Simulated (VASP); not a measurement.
# Ni3B4W4 in VASP: reference runs

Reference runs on Ni3B4W4: the cell as given.

Program: VASP 6.6.1. These are calculated values, not measurements. Logs are shortened: lines on timing, memory, paths and dates and some standing lists are left out, and cuts for length are marked.

## 1. The cell of the first run

The cell holds a slab with vacuum, 11 atoms: a = 3.192 Å, b = 4.494 Å, c = 22.648 Å, α = 90.00°, β = 90.00°, γ = 110.80°.

## 2. Single point, PBE, collinear spin, ferromagnetic start (the (0 1 1) slab of NiB2W2, cut from the database cell, not relaxed)

Contents of INCAR:

```
SYSTEM = Ni3B4W4
PREC = Accurate ; ENCUT = 520
EDIFF = 1E-7 ; ISMEAR = -1
SIGMA = 0.05 ; LREAL = .FALSE.
LASPH = .TRUE. ; NELM = 150
ALGO = Normal ; ISIF = 2
LWAVE = .FALSE. ; LCHARG = .TRUE.
ISPIN = 2 ; MAGMOM = 1 1 1 0 0 0 0 0 0 0 0
LORBIT = 11 ; LMAXMIX = 4
LDIPOL = .TRUE. ; IDIPOL = 3
DIPOL = 0.5 0.5 0.500 ; GGA = PE
LELF = .TRUE. ; LVHAR = .TRUE.
LVACPOTAV = .TRUE. ; NBANDS = 64
```

Contents of KPOINTS:

```
regular mesh
0
G
  9 9 1
  0 0 0
```

Contents of POSCAR:

```
Ni3B4W4
1.0
    3.1921725600      0.0000000000      0.0000000000
   -1.5960862800      4.2015144066      0.0000000000
    0.0000000000      0.0000000000     22.6479507824
Ni B W
3 4 4
Direct
    0.7071480456      0.4142960913      0.3311557885
    0.4142960913      0.8285921826      0.5000000000
    0.1214441369      0.2428882738      0.6688442115
    0.1204073526      0.2408147052      0.3811662587
    0.0010367843      0.0020735687      0.4499895298
    0.8275553982      0.6551107964      0.5500104702
    0.7081848300      0.4163696600      0.6188337413
    0.4188750369      0.8377500738      0.3817093849
    0.7025691000      0.4051382000      0.4494464036
    0.1260230826      0.2520461651      0.5505535964
    0.4097171456      0.8194342913      0.6182906151
```

Potentials or basis: VASP PAW PBE potentials, release 64 (Ni, B, W_sv).

On the command line:

```bash
cat potpaw_PBE.64/Ni/POTCAR potpaw_PBE.64/B/POTCAR potpaw_PBE.64/W_sv/POTCAR > POTCAR
mpirun -np 1 vasp_std > vasp.out
```

OUTCAR:

```text
SYSTEM = Ni3B4W4
   PREC = Accurate
   ENCUT = 520
   EDIFF = 1E-7
   ISMEAR = -1
   LREAL = .FALSE.
   LASPH = .TRUE.
   NELM = 150
   ISIF = 2
   ISPIN = 2
   LORBIT = 11
   GGA = PE

 ion  position               nearest neighbor table
   1  0.707  0.414  0.331-   4 2.09   4 2.09   8 2.65   8 2.65   8 2.68   9 2.68
   2  0.414  0.829  0.500-   5 2.09   5 2.09   6 2.09   6 2.09  10 2.65  10 2.65   9 2.65   9 2.65
                             9 2.68  10 2.68   8 2.68  11 2.68
   3  0.121  0.243  0.669-   7 2.09   7 2.09  11 2.65  11 2.65  11 2.68  10 2.68
   4  0.120  0.241  0.381-   5 1.85   1 2.09   1 2.09   9 2.33   9 2.33   8 2.33   8 2.33   8 2.51

   5  0.001  0.002  0.450-   4 1.85   2 2.09   2 2.09   8 2.33   8 2.33   9 2.33   9 2.33   9 2.51
                            10 2.51
   6  0.828  0.655  0.550-   7 1.85   2 2.09   2 2.09  11 2.33  11 2.33  10 2.33  10 2.33  10 2.51
                             9 2.51
   7  0.708  0.416  0.619-   6 1.85   3 2.09   3 2.09  10 2.33  10 2.33  11 2.33  11 2.33  11 2.51

   8  0.419  0.838  0.382-   5 2.33   5 2.33   4 2.33   4 2.33   4 2.51   1 2.65   1 2.65   1 2.68
                             2 2.68   9 2.83   9 2.86   9 2.86
   9  0.703  0.405  0.449-   4 2.33   4 2.33   5 2.33   5 2.33   5 2.51   6 2.51   2 2.65   2 2.65
                             2 2.68   1 2.68   8 2.83   8 2.86   8 2.86  10 2.86  10 2.86
  10  0.126  0.252  0.551-   7 2.33   7 2.33   6 2.33   6 2.33   6 2.51   5 2.51   2 2.65   2 2.65
                             2 2.68   3 2.68  11 2.83  11 2.86   9 2.86  11 2.86   9 2.86
  11  0.410  0.819  0.618-   6 2.33   6 2.33   7 2.33   7 2.33   7 2.51   3 2.65   3 2.65   3 2.68
                             2 2.68  10 2.83  10 2.86  10 2.86

  LATTYP: Found a base centered orthorhombic cell.
 ALAT       =     3.1921725600
 B/A-ratio  =     2.6323855165
 C/A-ratio  =     7.0948391281

  Lattice vectors:

 A1 = (   1.5960862800,  -4.2015144066,   0.0000000000)
 A2 = (   1.5960862800,   4.2015144066,   0.0000000000)
 A3 = (   0.0000000000,   0.0000000000,  22.6479507824)

Analysis of symmetry for initial positions (statically):
=====================================================================
 Subroutine PRICEL returns:
 Original cell was already a primitive cell.

 Routine SETGRP: Setting up the symmetry group for a
 base centered orthorhombic supercell.

 Subroutine GETGRP returns: Found  4 space group operations
 (whereof  2 operations were pure point group operations)
 out of a pool of  8 trial point group operations.

The static configuration has the point symmetry C_1h.
 The point group associated with its full space group is C_2h.

Analysis of symmetry for dynamics (positions and initial velocities):
=====================================================================
[... 209 lines left out ...]
      6     -37.4108      1.00000
[... 1525 lines left out ...]
     60       3.9309      0.00000
     61       4.6493      0.00000

 [... further k-points ...]

 spin component 2

 k-point     1 :       0.0000    0.0000    0.0000
  band No.  band energies     occupation
      1     -72.9760      1.00000
      2     -72.9470      1.00000
      3     -72.8860      1.00000
      4     -72.8810      1.00000
      5     -37.4320      1.00000
      6     -37.4108      1.00000
[... 1525 lines left out ...]
     60       3.9309      0.00000
     61       4.6493      0.00000

 [... further k-points ...]

 [bands above 61 left out]

------------------------ aborting loop because EDIFF is reached ----------------------------------------

  FORCE on cell =-STRESS in cart. coord.  units (eV):
  Direction    XX          YY          ZZ          XY          YZ          ZX
  --------------------------------------------------------------------------------------
  -------------------------------------------------------------------------------------
  Total       -7.1088816     -3.3211279     -0.9017181      0.0000000      0.8875043      0.0000000
  in kB      -37.4965002    -17.5176179     -4.7562016      0.0000000      4.6812292      0.0000000
  external PRESSURE =     -19.9234399 kB  Pullay stress =       0.0000000 kB

 VOLUME and BASIS-vectors are now :
 -----------------------------------------------------------------------------
  energy-cutoff  :      520.00
  volume of cell :      303.75
      direct lattice vectors                 reciprocal lattice vectors
     3.192172560  0.000000000  0.000000000     0.313266273  0.119004709  0.000000000
    -1.596086280  4.201514407  0.000000000     0.000000000  0.238009418  0.000000000
     0.000000000  0.000000000 22.647950782     0.000000000  0.000000000  0.044154105

 POSITION                                       TOTAL-FORCE (eV/Angst)
 -----------------------------------------------------------------------------------
      1.59609      1.74067      7.50000         0.000000      0.037259      0.346816
      0.00000      3.48134     11.32398         0.000000      0.000000      0.000000
      0.00000      1.02050     15.14795         0.000000     -0.037259     -0.346816
     -0.00000      1.01179      8.63263        -0.000000     -0.028968     -0.388599
     -0.00000      0.00871     10.19134         0.000000     -0.022295     -0.433469
      1.59609      2.75246     12.45661        -0.000000      0.022295      0.433469
      1.59609      1.74938     14.01532         0.000000      0.028968      0.388599
     -0.00000      3.51982      8.64494         0.000000     -0.417770      0.319034
      1.59609      1.70219     10.17904         0.000000      0.553490     -0.201389
      0.00000      1.05898     12.46891         0.000000     -0.553490      0.201389
     -0.00000      3.44286     14.00302        -0.000000      0.417770     -0.319034
 -----------------------------------------------------------------------------------
    total drift:                               -0.000009      0.000080      0.000466

  FREE ENERGIE OF THE ION-ELECTRON SYSTEM (eV)
  ---------------------------------------------------
  free  energy   TOTEN  =       -94.5033799108 eV

  energy  without entropy=      -94.4364300931  energy(sigma->0) =      -94.46990500

 vacuum level on the upper side and lower side of the slab         6.005         6.005

 total charge

# of ion       s       p       d       tot
------------------------------------------
    1        0.463   0.405   8.406   9.274
    2        0.544   0.794   8.461   9.799
    3        0.463   0.405   8.406   9.274
    4        0.683   1.179   0.000   1.862
    5        0.675   1.199   0.000   1.873
    6        0.675   1.199   0.000   1.873
    7        0.683   1.179   0.000   1.862
    8        2.343   6.302   3.330  11.975
    9        2.341   6.360   3.391  12.092
   10        2.341   6.360   3.391  12.092
   11        2.343   6.302   3.330  11.975
--------------------------------------------------
tot         13.551  31.683  38.715  83.949

 magnetization (x)

# of ion       s       p       d       tot
------------------------------------------
    1        0.000   0.000   0.000   0.000
    2       -0.000  -0.000   0.000   0.000
    3        0.000   0.000   0.000   0.000
    4        0.000   0.000   0.000   0.000
    5       -0.000  -0.000   0.000  -0.000
    6       -0.000  -0.000   0.000  -0.000
    7        0.000   0.000   0.000   0.000
    8        0.000   0.000   0.000   0.000
    9       -0.000  -0.000  -0.000  -0.000
   10       -0.000  -0.000  -0.000  -0.000
   11        0.000   0.000   0.000   0.000
--------------------------------------------------
tot          0.000   0.000   0.000   0.000
```

stdout:

```text
POSCAR found type information on POSCAR NiB W
 POSCAR found :  3 types and      11 ions
 scaLAPACK will be used
 LDA part: xc-table for (Slater+PW92), standard interpolation
 POSCAR, INCAR and KPOINTS ok, starting setup
 FFT: planning ... GRIDC
 FFT: planning ... GRID_SOFT
 FFT: planning ... GRID
 WAVECAR not read
 entering main loop
 -----------------------------------------------------------------------------
|                                                                             |
|           W    W    AA    RRRRR   N    N  II  N    N   GGGG   !!!           |
|           W    W   A  A   R    R  NN   N  II  NN   N  G    G  !!!           |
|           W    W  A    A  R    R  N N  N  II  N N  N  G       !!!           |
|           W WW W  AAAAAA  RRRRR   N  N N  II  N  N N  G  GGG   !            |
|           WW  WW  A    A  R   R   N   NN  II  N   NN  G    G                |
|           W    W  A    A  R    R  N    N  II  N    N   GGGG   !!!           |
|                                                                             |
|     Did not find any points to average over, which means that no vacuum     |
|     field-free region was found. Please increase the size of  your cell     |
|     in the dimension of the dipole correction to obtain accurate            |
|     workfunction values.                                                    |
|                                                                             |
 -----------------------------------------------------------------------------
```

Wall time 44 min (1 thread of AMD EPYC 7R13 (Zen 3), shared host); peak memory 0.93 GiB.

What came out:

* Free energy: -94.5034 eV
* Largest force: 0.589 eV/Å
* Band gap on the k mesh: none (metal or under the smearing width)
* Net moment: 0.00 μB per cell
* Valence electrons inside the program's atomic spheres: Ni 9.27, 9.80; B 1.86, 1.87; W 11.97, 12.09
* Work function of the upper face: 4.65 eV
* Work function of the lower face: 4.65 eV

Forces in eV/Å, atoms in the order of the input:
```
Ni   0.000  0.037  0.347
Ni   0.000  0.000  0.000
Ni   0.000 -0.037 -0.347
B    0.000 -0.029 -0.389
B    0.000 -0.022 -0.433
B    0.000  0.022  0.433
B    0.000  0.029  0.389
W    0.000 -0.418  0.319
W    0.000  0.553 -0.201
W    0.000 -0.553  0.201
W    0.000  0.418 -0.319
```

Levels at points of the mesh, in eV from the Fermi level:
Spin up:
```tsv
k point	band 45	band 46	band 47	band 48	band 49	band 50	band 51	band 52	band 53	band 54
(0.00, 0.00, 0.00)	-0.76	-0.64	-0.57	-0.46	-0.24	0.10	0.12	1.23	1.56	1.73
```
Spin down:
| k point | band 45 | band 46 | band 47 | band 48 | band 49 | band 50 | band 51 | band 52 | band 53 | band 54 |
| --- | --- | --- | --- | --- | --- | --- | --- | --- | --- | --- |
| (0.00, 0.00, 0.00) | -0.76 | -0.64 | -0.57 | -0.46 | -0.24 | 0.10 | 0.12 | 1.23 | 1.56 | 1.73 |
